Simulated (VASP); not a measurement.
# Li3Ag in VASP: reference runs

Aim: a first look at Li3Ag with PBE, on the cell as given.

Everything below comes from runs of VASP 6.6.1. Logs are shortened: lines on timing, memory, paths and dates and some standing lists are left out, and cuts for length are marked.

### 1 The cell of the first run

The cell holds a slab with vacuum, 12 atoms: a = 4.218 Å, b = 4.218 Å, c = 24.171 Å, α = 90.00°, β = 90.00°, γ = 90.00°.

### 2 Single point, PBE (the (0 0 1) slab of Li3Ag, cut from the database cell, not relaxed)

Contents of INCAR:

```
ALGO = Normal
DIPOL = 0.5 0.5 0.500
EDIFF = 1E-7
ENCUT = 520
GGA = PE
IDIPOL = 3
ISIF = 2
ISMEAR = -1
LASPH = T
LCHARG = T
LDIPOL = T
LELF = T
LREAL = F
LVACPOTAV = T
LVHAR = T
LWAVE = F
NBANDS = 42
NELM = 60
PREC = Accurate
SIGMA = 0.05
```

Contents of KPOINTS:

```
k-points
0
Gamma
  6 6 1
```

Contents of POSCAR:

```
Li3Ag
1.0
    4.2182491000      0.0000000000      0.0000000000
    0.0000000000      4.2182491000      0.0000000000
    0.0000000000      0.0000000000     24.1714603250
Li Ag
9 3
Direct
    0.0000000000      0.5000000000      0.3102832803
    0.5000000000      0.0000000000      0.3102832803
    0.0000000000      0.0000000000      0.3861699682
    0.5000000000      0.0000000000      0.4620566561
    0.0000000000      0.5000000000      0.4620566561
    0.5000000000      0.5000000000      0.5379433439
    0.0000000000      0.5000000000      0.6138300318
    0.5000000000      0.0000000000      0.6138300318
    0.0000000000      0.0000000000      0.6897167197
    0.5000000000      0.5000000000      0.3861699682
    0.0000000000      0.0000000000      0.5379433439
    0.5000000000      0.5000000000      0.6897167197
```

Potentials or basis: VASP PAW PBE potentials, release 64 (Li_sv, Ag).

Started as:

```bash
> cat potpaw_PBE.64/Li_sv/POTCAR potpaw_PBE.64/Ag/POTCAR > POTCAR
> mpirun -np 1 vasp_std > vasp.out
```

OUTCAR:

```text
EDIFF = 1E-7
   ENCUT = 520
   GGA = PE
   ISIF = 2
   ISMEAR = -1
   LASPH = T
   LREAL = F
   NELM = 60
   PREC = Accurate

 ion  position               nearest neighbor table
   1  0.000  0.500  0.310-  10 2.80  10 2.80
   2  0.500  0.000  0.310-  10 2.80  10 2.80
   3  0.000  0.000  0.386-  10 2.98  10 2.98  10 2.98  10 2.98
   4  0.500  0.000  0.462-  11 2.80  11 2.80  10 2.80  10 2.80
   5  0.000  0.500  0.462-  11 2.80  11 2.80  10 2.80  10 2.80
   6  0.500  0.500  0.538-  11 2.98  11 2.98  11 2.98  11 2.98
   7  0.000  0.500  0.614-  11 2.80  12 2.80  11 2.80  12 2.80
   8  0.500  0.000  0.614-  11 2.80  12 2.80  12 2.80  11 2.80
   9  0.000  0.000  0.690-  12 2.98  12 2.98  12 2.98  12 2.98
  10  0.500  0.500  0.386-   1 2.80   2 2.80   4 2.80   5 2.80   2 2.80   4 2.80   1 2.80   5 2.80
                             3 2.98   3 2.98   3 2.98   3 2.98
  11  0.000  0.000  0.538-   4 2.80   5 2.80   5 2.80   4 2.80   7 2.80   7 2.80   8 2.80   8 2.80
                             6 2.98   6 2.98   6 2.98   6 2.98
  12  0.500  0.500  0.690-   7 2.80   8 2.80   8 2.80   7 2.80   9 2.98   9 2.98   9 2.98   9 2.98

  LATTYP: Found a simple tetragonal cell.
 ALAT       =     4.2182491000
 C/A-ratio  =     5.7302116949

  Lattice vectors:

 A1 = (   4.2182491000,   0.0000000000,   0.0000000000)
 A2 = (   0.0000000000,   4.2182491000,   0.0000000000)
 A3 = (   0.0000000000,   0.0000000000,  24.1714603250)

Analysis of symmetry for initial positions (statically):
=====================================================================
 Subroutine PRICEL returns:
 Original cell was already a primitive cell.

 Routine SETGRP: Setting up the symmetry group for a
 simple tetragonal supercell.

 Subroutine GETGRP returns: Found  8 space group operations
 (whereof  8 operations were pure point group operations)
 out of a pool of 16 trial point group operations.

The static configuration has the point symmetry C_4v.

Analysis of symmetry for dynamics (positions and initial velocities):
=====================================================================
 Subroutine PRICEL returns:
 Original cell was already a primitive cell.

 Routine SETGRP: Setting up the symmetry group for a
 simple tetragonal supercell.

 Subroutine GETGRP returns: Found  8 space group operations
 (whereof  8 operations were pure point group operations)
 out of a pool of 16 trial point group operations.

The dynamic configuration has the point symmetry C_4v.

 Subroutine INISYM returns: Found  8 space group operations
 (whereof  8 operations are pure point group operations),
 and found     1 'primitive' translations

----------------------------------------------------------------------------------------

                                     Primitive cell

  volume of cell :     430.0979

  direct lattice vectors                    reciprocal lattice vectors
     4.218249100  0.000000000  0.000000000     0.237065184  0.000000000  0.000000000
     0.000000000  4.218249100  0.000000000     0.000000000  0.237065184  0.000000000
     0.000000000  0.000000000 24.171460325     0.000000000  0.000000000  0.041371104

  length of vectors
     4.218249100  4.218249100 24.171460325     0.237065184  0.237065184  0.041371104

  position of ions in fractional coordinates (direct lattice)
     0.000000000  0.500000000  0.310283280
     0.500000000  0.000000000  0.310283280
     0.000000000  0.000000000  0.386169968
     0.500000000  0.000000000  0.462056656
     0.000000000  0.500000000  0.462056656
     0.500000000  0.500000000  0.537943344
     0.000000000  0.500000000  0.613830032
     0.500000000  0.000000000  0.613830032
     0.000000000  0.000000000  0.689716720
     0.500000000  0.500000000  0.386169968
     0.000000000  0.000000000  0.537943344
     0.500000000  0.500000000  0.689716720

  ion indices of the primitive-cell ions
   primitive index   ion index
                 1           1
                 2           2
                 3           3
                 4           4
                 5           5
                 6           6
                 7           7
                 8           8
                 9           9
                10          10
                11          11
                12          12

----------------------------------------------------------------------------------------

 KPOINTS: k-points

Automatic generation of k-mesh.
 Grid dimensions read from file:
 generate k-points for:    6    6    1

 Generating k-lattice:

  Cartesian coordinates                     Fractional coordinates (reciprocal lattice)
     0.039510864  0.000000000  0.000000000     0.166666667  0.000000000  0.000000000
     0.000000000  0.039510864  0.000000000     0.000000000  0.166666667  0.000000000
     0.000000000  0.000000000  0.041371104     0.000000000  0.000000000  1.000000000

  Length of vectors
     0.039510864  0.039510864  0.041371104

  Shift w.r.t. Gamma in fractional coordinates (k-lattice)
     0.000000000  0.000000000  0.000000000

 Subroutine IBZKPT returns following result:
 ===========================================

 Found     10 irreducible k-points:

 Following reciprocal coordinates:
            Coordinates               Weight
  0.000000  0.000000  0.000000      1.000000
  0.166667  0.000000  0.000000      4.000000
  0.333333  0.000000  0.000000      4.000000
  0.500000  0.000000  0.000000      2.000000
  0.166667  0.166667  0.000000      4.000000
  0.333333  0.166667  0.000000      8.000000
  0.500000  0.166667  0.000000      4.000000
  0.333333  0.333333  0.000000      4.000000
  0.500000  0.333333  0.000000      4.000000
  0.500000  0.500000  0.000000      1.000000
   k-points           NKPTS =     10   k-points in BZ     NKDIM =     10   number of bands    NBANDS=     42
   number of dos      NEDOS =    301   number of ions     NIONS =     12
   total plane-waves  NPLWV = 184320
   dimension x,y,z NGX =    32 NGY =   32 NGZ =  180
   dimension x,y,z NGXF=    64 NGYF=   64 NGZF=  360
   ions per type =               9   3
   NGX,Y,Z   is equivalent  to a cutoff of  12.61, 12.61, 12.38 a.u.
   NGXF,Y,Z  is equivalent  to a cutoff of  25.22, 25.22, 24.76 a.u.
 SYSTEM =  unknown system
   PREC   = accura    normal or accurate (medium, high low for compatibility)
   ISTART =      0    job   : 0-new  1-cont  2-samecut
   ICHARG =      2    charge: 1-file 2-atom 10-const
   ISPIN  =      1    spin polarized calculation?
   LNONCOLLINEAR =      F non collinear calculations
   LSORBIT =      F    spin-orbit coupling
   LASPH  =      T    aspherical Exc in radial PAW
   ENCUT  =  520.0 eV  38.22 Ry    6.18 a.u.   7.84  7.84 44.94*2*pi/ulx,y,z
   NELM   =     60;   NELMIN=  2; NELMDL= -5     # of ELM steps
   EDIFF  = 0.1E-06   stopping-criterion for ELM
   LREAL  =      F    real-space projection
   EDIFFG = 0.1E-05   stopping-criterion for IOM
   NSW    =      0    number of steps for IOM
   IBRION =     -1    ionic relax: 0-MD 1-quasi-New 2-CG
   NFREE  =      0    steps in history (QN), initial steepest desc. (CG)
   ISIF   =      2    stress and relaxation
   ISYM   =      2    0-nonsym 1-usesym 2-fastsym
   POTIM  = 0.5000    time-step for ionic-motion
   TEBEG  =    0.0;   TEEND  =   0.0 temperature during run
   PSTRESS=    0.0 pullay stress
   NELECT =      60.0000    total number of electrons
   NUPDOWN=      -1.0000    fix difference up-down
   EMIN   =  10.00;   EMAX   =-10.00  energy-range for DOS
   EFERMI =   0.00;   METHOD = LEGACY
   ISMEAR =    -1;   SIGMA  =   0.05  broadening in eV -4-tet -1-fermi 0-gaus
   EFERMI_NEDOS =   21; number of points for ismear=-14 and -15
   IALGO  =     38    algorithm
   IMIX   =      4    mixing-type and parameters
     AMIX     =   0.40;   BMIX     =  1.00
     AMIX_MAG =   1.60;   BMIX_MAG =  1.00
  volume/ion in A,a.u.               =      35.84       241.87
  Fermi-wavevector in a.u.,A,eV,Ry     =   0.849056  1.604482  9.808378  0.720895
  Thomas-Fermi vector in A             =   1.964816
   LORBIT       =      0    0 simple, 1 ext, 2 COOP (PROOUT), +10 PAW based schemes
   GGA     = PE    functional components
   LHFCALC =     F    Hartree Fock is set to
   AEXX    =    0.0000 exact exchange contribution
   IVDW    =     0    specifies the selected vdW correction
   LEPSILON=     F    determine dielectric tensor
   LRPA    =     F    only Hartree local field effects (RPA)
 non-spin polarized calculation
  energy-cutoff  :      520.00
  volume of cell :      430.10
 maximum number of plane-waves:     11630
 NGX is ok and might be reduce to    32
   NGX = 15   NGY = 15   NGZ = 89

 dipolmoment           0.000000      0.000000     -0.072894 electrons x Angstroem

 number of electron      59.9999936 magnetization

 dipolmoment           0.000000      0.000000      0.033530 electrons x Angstroem

 Free energy of the ion-electron system (eV)
  ---------------------------------------------------
  ext. energy  EPLUGINS =         0.00000000
  ---------------------------------------------------
  free energy    TOTEN  =       -25.86573134 eV

  energy without entropy =      -25.82501982  energy(sigma->0) =      -25.84537558

 E-fermi :  -0.2599     XC(G=0):  -4.8025

 val. band max:       -0.2959861259   @ k =   0.3333   0.3333   0.0000
 cond. band min:      -0.2440649464   @ k =   0.5000   0.5000   0.0000
 fundamental gap:      0.0519211796
 Fermi energy:        -0.2599375134

 k-point     1 :       0.0000    0.0000    0.0000
  band No.  band energies     occupation
      1     -47.2902      2.00000
      2     -47.1556      2.00000
      3     -47.1393      2.00000
      4     -46.7246      2.00000
      5     -46.5985      2.00000
      6     -46.4534      2.00000
[... 34 lines left out ...]
     41       4.2617      0.00000
     42       4.7014      0.00000

 k-point     2 :       0.1667    0.0000    0.0000
  band No.  band energies     occupation
      1     -47.2902      2.00000
      2     -47.1545      2.00000
      3     -47.1403      2.00000
      4     -46.7245      2.00000
      5     -46.5984      2.00000
      6     -46.4523      2.00000
[... 34 lines left out ...]
     41       4.1250      0.00000
     42       4.7617      0.00000

 k-point     3 :       0.3333    0.0000    0.0000
  band No.  band energies     occupation
      1     -47.2901      2.00000
      2     -47.1514      2.00000
      3     -47.1433      2.00000
      4     -46.7242      2.00000
      5     -46.5982      2.00000
      6     -46.4494      2.00000
[... 34 lines left out ...]
     41       4.0832      0.00000
     42       4.2719      0.00000

 k-point     4 :       0.5000    0.0000    0.0000
  band No.  band energies     occupation
      1     -47.2901      2.00000
      2     -47.1474      2.00000
      3     -47.1473      2.00000
      4     -46.7241      2.00000
      5     -46.5982      2.00000
      6     -46.4454      2.00000
[... 214 lines left out ...]
     41       3.8430      0.00000
     42       4.2157      0.00000

 k-point     9 :       0.5000    0.3333    0.0000
  band No.  band energies     occupation
      1     -47.2899      2.00000
      2     -47.1472      2.00000
      3     -47.1472      2.00000
      4     -46.7237      2.00000
      5     -46.5980      2.00000
      6     -46.4454      2.00000
[... 34 lines left out ...]
     41       3.7266      0.00000
     42       4.2353      0.00000

 k-point    10 :       0.5000    0.5000    0.0000
  band No.  band energies     occupation
      1     -47.2899      2.00000
      2     -47.1472      2.00000
      3     -47.1472      2.00000
      4     -46.7235      2.00000
      5     -46.5979      2.00000
      6     -46.4454      2.00000
[... 34 lines left out ...]
     41       3.4340      0.00000
     42       3.9811      0.00000

------------------------ aborting loop because EDIFF is reached ----------------------------------------

  FORCE on cell =-STRESS in cart. coord.  units (eV):
  Direction    XX          YY          ZZ          XY          YZ          ZX
  --------------------------------------------------------------------------------------
  -------------------------------------------------------------------------------------
  Total       -0.5122309     -0.5122309      1.0901807      0.0000000     -0.0000000      0.0000000
  in kB       -1.9081345     -1.9081345      4.0610819      0.0000000     -0.0000000      0.0000000
  external PRESSURE =       0.0816043 kB  Pullay stress =       0.0000000 kB

 VOLUME and BASIS-vectors are now :
 -----------------------------------------------------------------------------
  energy-cutoff  :      520.00
  volume of cell :      430.10
      direct lattice vectors                 reciprocal lattice vectors
     4.218249100  0.000000000  0.000000000     0.237065184  0.000000000  0.000000000
     0.000000000  4.218249100  0.000000000     0.000000000  0.237065184  0.000000000
     0.000000000  0.000000000 24.171460325     0.000000000  0.000000000  0.041371104

 POSITION                                       TOTAL-FORCE (eV/Angst)
 -----------------------------------------------------------------------------------
      0.00000      2.10912      7.50000        -0.000000      0.000000     -0.071078
      2.10912      0.00000      7.50000        -0.000000     -0.000000     -0.071078
      0.00000      0.00000      9.33429        -0.000000     -0.000000      0.152290
      2.10912      0.00000     11.16858        -0.000000     -0.000000     -0.018903
      0.00000      2.10912     11.16858        -0.000000     -0.000000     -0.018903
      2.10912      2.10912     13.00288        -0.000000     -0.000000     -0.047938
      0.00000      2.10912     14.83717        -0.000000     -0.000000      0.018103
      2.10912      0.00000     14.83717        -0.000000     -0.000000      0.018103
      0.00000      0.00000     16.67146        -0.000000      0.000000      0.407300
      2.10912      2.10912      9.33429        -0.000000      0.000000     -0.119029
      0.00000      0.00000     13.00288        -0.000000     -0.000000      0.030145
      2.10912      2.10912     16.67146         0.000000     -0.000000     -0.279011
 -----------------------------------------------------------------------------------
    total drift:                                0.000000      0.000000      0.000469

  FREE ENERGIE OF THE ION-ELECTRON SYSTEM (eV)
  ---------------------------------------------------
  free  energy   TOTEN  =       -25.8657313410 eV

  energy  without entropy=      -25.8250198167  energy(sigma->0) =      -25.84537558

 vacuum level on the upper side and lower side of the slab         3.333         2.992
```

Wall time 3.8 min (1 thread of AMD EPYC 9R45 (Zen 5), shared host); peak memory 0.47 GiB.

Results:

| Item | Value |
| --- | --- |
| Free energy | -25.8657 eV |
| Largest force | 0.407 eV/Å |
| Band gap on the k mesh | none (metal or under the smearing width) |
| Work function of the upper face | 3.59 eV |
| Work function of the lower face | 3.25 eV |

Forces on the atoms (eV/Å):
```
Li   0.000  0.000 -0.071
Li   0.000  0.000 -0.071
Li   0.000  0.000  0.152
Li   0.000  0.000 -0.019
Li   0.000  0.000 -0.019
Li   0.000  0.000 -0.048
Li   0.000  0.000  0.018
Li   0.000  0.000  0.018
Li   0.000  0.000  0.407
Ag   0.000  0.000 -0.119
Ag   0.000  0.000  0.030
Ag   0.000  0.000 -0.279
```

Caveat: the cutoff is under 1.25 times the usual one of these potentials, so pressure, stress and relaxed cells hold a basis-set (Pulay) error.
